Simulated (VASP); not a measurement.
Li2H6PtO6, 15 atoms in the cell. The structure is trigonal, space group P-31m (No. 162). Conventional cell: a = 5.555 Å, b = 5.555 Å, c = 4.524 Å, α = 90.00°, β = 90.00°, γ = 120.00°. Li (site symmetry 32) is surrounded by 6 O at 2.14 Å. H (site symmetry m) is surrounded by 1 O at 0.98 Å. Pt (site symmetry -3m) has 6 O at 2.04 Å as nearest neighbours. Around O (site symmetry m) lie 1 H at 0.98 Å. The cell comes from a database or a generator and needn't be the stable form of this composition.

| Quantity | Value |
| --- | --- |
| Program | VASP 6.6.1 |
| Task | electric field gradients |
| Functional | PBE |
| Potentials or basis | VASP PAW PBE potentials, release 64 (Li_sv, H, Pt, O) |
| Cutoff | 520 eV |
| k mesh | 4 × 4 × 5 |
| Occupations | fermi-dirac, width 0.02 eV |
| Spin | no spin polarisation |
| Dipole correction | no |
| Further INCAR settings | LREAL = Auto; ALGO = Normal; EDIFF = 1e-08; NBANDS = 42 |

Potentials or basis: VASP PAW PBE potentials, release 64 (Li_sv, H, Pt, O).

Run with:

```console
$ cat potpaw_PBE.64/Li_sv/POTCAR potpaw_PBE.64/H/POTCAR potpaw_PBE.64/Pt/POTCAR potpaw_PBE.64/O/POTCAR > POTCAR
$ mpirun -np 1 vasp_std > vasp.out
```

Hardware: 1 thread of Intel(R) Xeon(R) 6975P-C (Granite Rapids) (shared host).

Problem. How long does it take, and how much memory?

Solution. It took 83 s on 1 thread of Intel(R) Xeon(R) 6975P-C (Granite Rapids), with other jobs on the host, peak memory 0.26 GiB. Counts: scf iterations 17, k points 14.
